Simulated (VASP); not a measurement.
# SbAs: accuracy against cost in the PAW data sets and SCF threshold

A convergence test on SbAs: the PAW data sets and SCF threshold. The series runs use LDA. The PAW data sets tried: minimal 64: Sb As; recommended 54: Sb As; semicore 64: Sb As_d; gw 64: Sb_d_GW As_GW. The SCF threshold tried: EDIFF = 0.01; EDIFF = 0.001; EDIFF = 1E-04; EDIFF = 1E-05; EDIFF = 1E-06; EDIFF = 1E-08. The start is a computed cell from the Materials Project.

Main program and level: VASP 6.6.1; LDA; plane waves and PAW (Sb, As), in the first sound run; inputs show where later runs differ.

Most raw output is cut from this account.

## 1. The starting structure

It takes space group R3m (No. 160, trigonal). The conventional cell has a = 4.065 Å, b = 4.065 Å, c = 11.150 Å, α = 90.00°, β = 90.00°, γ = 120.00°. Sb has 6 As at 2.73 to 3.30 Å nearest. Nearest to As lie 6 Sb at 2.73 to 3.30 Å. Farther neighbours are not listed.

## 2. PAW data sets: minimal 64: Sb As

Data sets differ in which electrons are valence and how hard the partial waves are. LDA, the lowest rung, knows the local density alone.

Input file INCAR:

```
SYSTEM = SbAs
PREC = Accurate
ENCUT = 400
EDIFF = 1E-06
NELM = 100
ISMEAR = -1
SIGMA = 0.05
LREAL = .FALSE.
ALGO = Normal
GGA = CA
NBANDS = 11
LORBIT = 11
LWAVE = .FALSE.
LCHARG = .FALSE.
KPAR = 2
ISIF = 2
```

Input file POSCAR:

```
SbAs
1.0
    2.0327141219      1.1735880455      3.7165943000
   -2.0327141219      1.1735880455      3.7165943000
    0.0000000000     -2.3471760909      3.7165943000
Sb As
1 1
Direct
    0.2290984100      0.2290984100      0.2290984100
    0.7708995900      0.7708995900      0.7708995900
```

Input file KPOINTS:

```
Automatic mesh
0
Gamma
7 7 7
0 0 0
```

PAW data sets: Sb and As (PBE family, release 64).

Launch:

```console
mpirun -np 2 vasp_std
```

Wall time 19 s (2 MPI ranks of AMD EPYC 7R43, shared host); peak memory 0.24 GiB.

The gap is read on the k-mesh alone, so it is an upper bound where the band edges lie off the mesh. Spin-orbit coupling is off here; with elements this heavy it splits and shifts levels by tenths of an eV or more. The PAW data sets were made with PBE, though LDA sets exist; this is a small mismatch.

Numbers from this step:

```yaml
scf_cycles: 12
electrons: 10
bands: 11
irreducible_k_points: 44
symmetry_operations: 6
free_energy_toten: -10.22 eV
energy_at_zero_smearing: -10.22 eV
fermi_energy: 5.882 eV
pressure: -2.669 GPa
metallic: no
valence_top_at_k: 0.4286, 0.2857, 0.2857
conduction_bottom_at_k: 0.4286, 0, 0
least_direct_gap_at_k: 0.4286, 0.1429, 0.1429
gap_on_the_k_mesh: 0.09610 eV
least_direct_gap_on_the_k_mesh: 0.5571 eV
```

The series starts at -5.1092 eV an atom and -2.67 GPa, after 12 cycles in 19 s.

## 3. PAW data sets: recommended 54: Sb As

INCAR is that of step 2.

POSCAR is that of step 2.

KPOINTS is that of step 2.

Potentials, in the order of the species: Sb and As (PBE family, release 54).

Launch:

```console
mpirun -np 2 vasp_std
```

Elapsed: 18 s, on 2 MPI ranks; peak memory 0.25 GiB; 34 s of CPU time.

With 10 valence electrons the pressure is -2.67 GPa, +0.00 GPa from the first of the series, after 12 cycles in 18 s.

## 4. PAW data sets: semicore 64: Sb As d

This step: LDA; plane waves and PAW (Sb, As_d) (VASP 6.6.1).

INCAR, as its differences from that of step 3:

```diff
@@ -10,3 +10,3 @@
 GGA = CA
-NBANDS = 11
+NBANDS = 16
 LORBIT = 11
```

POSCAR is that of step 3.

KPOINTS is that of step 3.

Potentials, in the order of the species: Sb and As_d (PBE family, release 64).

Launch:

```console
mpirun -np 2 vasp_std
```

Run time: 29 s. Hardware: 2 MPI ranks; peak memory 0.25 GiB.

With 20 valence electrons the pressure is -3.06 GPa, -0.39 GPa from the first of the series, after 11 cycles in 29 s.

## 5. PAW data sets: GW 64: Sb d GW As GW

This step: LDA; plane waves and PAW (Sb_d_GW, As_GW) (VASP 6.6.1).

INCAR is that of step 4.

POSCAR is that of step 4.

KPOINTS is that of step 4.

Potentials, in the order of the species: Sb_d_GW and As_GW (PBE family, release 64).

Launch:

```console
mpirun -np 2 vasp_std
```

Run time: 35 s. Hardware: 2 MPI ranks; peak memory 0.26 GiB; 68 s of CPU time.

With 20 valence electrons the pressure is -3.11 GPa, -0.45 GPa from the first of the series, after 11 cycles in 35 s.

## 6. The PAW data sets series as a table

This step: convergence of LDA results with the datasets; plane waves and PAW (VASP 6.6.1).

This step runs nothing: it gathers the runs above.

Differences are taken from the run with minimal 64: Sb As. Results of the series, by row:

```tsv
setting	status	pressure (GPa)	largest force difference (meV/Å)	gap (eV)	SCF cycles	wall time (s)
minimal 64: Sb As, 400 eV	converged	-2.669	0	0.0961	12	19
recommended 54: Sb As, 400 eV	converged	-2.669	0	0.0961	12	18
semicore 64: Sb As_d, 400 eV	converged	-3.063	25.04	0.0944	11	29
gw 64: Sb_d_GW As_GW, 400 eV	converged	-3.114	50.74	0.0813	11	35
```

## 7. SCF threshold: EDIFF = 0.01

This step: LDA; plane waves and PAW (Sb, As) (VASP 6.6.1).

EDIFF stops the electronic loop; forces need it tighter than energies do.

INCAR, as its differences from that of step 5:

```diff
@@ -3,3 +3,3 @@
 ENCUT = 400
-EDIFF = 1E-06
+EDIFF = 0.01
 NELM = 100
@@ -10,3 +10,3 @@
 GGA = CA
-NBANDS = 16
+NBANDS = 11
 LORBIT = 11
```

POSCAR is that of step 5.

KPOINTS is that of step 5.

The projector-augmented-wave data sets are Sb and As (PBE family, release 64).

Launch:

```console
mpirun -np 2 vasp_std
```

Run time: 12 s. Hardware: 2 MPI ranks; peak memory 0.25 GiB; 23 s of CPU time.

This step gave:

```yaml
scf_cycles: 7
electrons: 10
bands: 11
free_energy_toten: -10.22 eV
energy_at_zero_smearing: -10.22 eV
fermi_energy: 5.866 eV
pressure: -2.661 GPa
gap_on_the_k_mesh: 0.09100 eV
least_direct_gap_on_the_k_mesh: 0.5566 eV
```

The series starts at -5.1105 eV an atom and -2.66 GPa, after 7 cycles in 12 s.

## 8. SCF threshold: EDIFF = 0.001

INCAR, as its differences from that of step 7:

```diff
@@ -3,3 +3,3 @@
 ENCUT = 400
-EDIFF = 0.01
+EDIFF = 0.001
 NELM = 100
```

POSCAR is that of step 7.

KPOINTS is that of step 7.

Launch:

```console
mpirun -np 2 vasp_std
```

Elapsed: 16 s, on 2 MPI ranks; peak memory 0.24 GiB; 30 s of CPU time.

Against the run before the energy moves by +1.21 meV an atom and the pressure by -0.05 GPa, after 9 cycles in 16 s.

## 9. SCF threshold: EDIFF = 1E-04

INCAR, as its differences from that of step 8:

```diff
@@ -3,3 +3,3 @@
 ENCUT = 400
-EDIFF = 0.001
+EDIFF = 1E-04
 NELM = 100
```

POSCAR is that of step 8.

KPOINTS is that of step 8.

Launch:

```console
mpirun -np 2 vasp_std
```

The job ended after 17 s (2 MPI ranks; peak memory 0.25 GiB).

Against the run before the energy stays within 0.01 meV an atom; the pressure moves by +0.01 GPa, after 9 cycles in 17 s.

## 10. SCF threshold: EDIFF = 1E-05

INCAR, as its differences from that of step 9:

```diff
@@ -3,3 +3,3 @@
 ENCUT = 400
-EDIFF = 1E-04
+EDIFF = 1E-05
 NELM = 100
```

POSCAR is that of step 9.

KPOINTS is that of step 9.

Launch:

```console
mpirun -np 2 vasp_std
```

The job ended after 13 s (2 MPI ranks; peak memory 0.24 GiB).

Against the run before the energy stays within 0.01 meV an atom; the pressure moves by +0.01 GPa, after 10 cycles in 13 s.

## 11. SCF threshold: EDIFF = 1E-06

INCAR, as its differences from that of step 10:

```diff
@@ -3,3 +3,3 @@
 ENCUT = 400
-EDIFF = 1E-05
+EDIFF = 1E-06
 NELM = 100
```

POSCAR is that of step 10.

KPOINTS is that of step 10.

Launch:

```console
mpirun -np 2 vasp_std
```

Run time: 20 s. Hardware: 2 MPI ranks; peak memory 0.24 GiB; 38 s of CPU time.

Against the run before the energy stays within 0.01 meV an atom; the pressure moves by +0.02 GPa, after 12 cycles in 20 s.

## 12. SCF threshold: EDIFF = 1E-08

INCAR, as its differences from that of step 11:

```diff
@@ -3,3 +3,3 @@
 ENCUT = 400
-EDIFF = 1E-06
+EDIFF = 1E-08
 NELM = 100
```

POSCAR is that of step 11.

KPOINTS is that of step 11.

Launch:

```console
mpirun -np 2 vasp_std
```

The job ended after 16 s (2 MPI ranks; peak memory 0.25 GiB; 30 s of CPU time).

Against the run before the energy stays within 0.01 meV an atom and the pressure within 0.01 GPa, after 13 cycles in 16 s.

## 13. The SCF threshold series as a table

This step: convergence of LDA results with the threshold; plane waves and PAW (VASP 6.6.1).

This step runs nothing: it gathers the runs above.

Differences are taken from the run with EDIFF = 1E-08. Results of the series, by row:

```tsv
setting	status	energy less the reference (meV/atom)	pressure (GPa)	largest force difference (meV/Å)	gap (eV)	SCF cycles	wall time (s)
EDIFF = 0.01	converged	-1.206	-2.661	13.12	0.091	7	12.2
EDIFF = 0.001	converged	0.00117	-2.709	0.71	0.0966	9	15.8
EDIFF = 1E-04	converged	-5.00e-4	-2.702	0.75	0.0967	9	16.6
EDIFF = 1E-05	converged	-1.30e-4	-2.688	0.26	0.0962	10	12.6
EDIFF = 1E-06	converged	3.00e-5	-2.669	0.068	0.0961	12	19.6
EDIFF = 1E-08	converged	0	-2.67	0	0.0961	13	16
```

## 14. Outcome

```json
{
 "spread of the pressure over the PAW data sets": "0.445 GPa",
 "SCF threshold from which the energy stays within 10 meV/atom of the reference": "EDIFF = 0.01",
 "SCF threshold from which the energy stays within 1 meV/atom of the reference": "EDIFF = 0.001",
 "SCF threshold from which the pressure stays within 0.2 GPa of the reference": "EDIFF = 0.01",
 "spread of the pressure over the SCF threshold": "0.0485 GPa",
 "spread of the energy over the SCF threshold": "1.21 meV/atom"
}
```

What this shows: The choice of data set moves the pressure between -3.11 GPa (gw 64: Sb_d_GW As_GW) and -2.67 GPa (minimal 64: Sb As); all ran at 400 eV. The gap moves by up to 0.01 eV. From EDIFF = 0.001 on, the energy stays within 1 meV an atom of the reference, at 99 % of its time. The pressure holds within 0.2 GPa from EDIFF = 0.01 on. The loosest stop saves 6 of 13 cycles and costs -1.2 meV an atom, +0.01 GPa, 13.1 meV/Å in forces. Data sets differ in their zero of energy, so energies are not compared.

[Lines on the potential files, build, host, timing and source positions are cut from VASP's logs without a mark.]

[Logs are printed without paths, hosts, clocks, repeated set-up lines and the standing remarks that a program may print on its own settings, such as how far it seeks lower states.]

[Hosts, paths, dates, database ids (printed as entryN), source tags and the programs' standing remarks are cut or masked in the printed files.]

[A measured line is paired with the nearest computed mode of its activity, which favours agreement.]

[In band tables of VASP the shares of atoms and orbitals are scaled to a sum of 1 inside the atoms' spheres.]
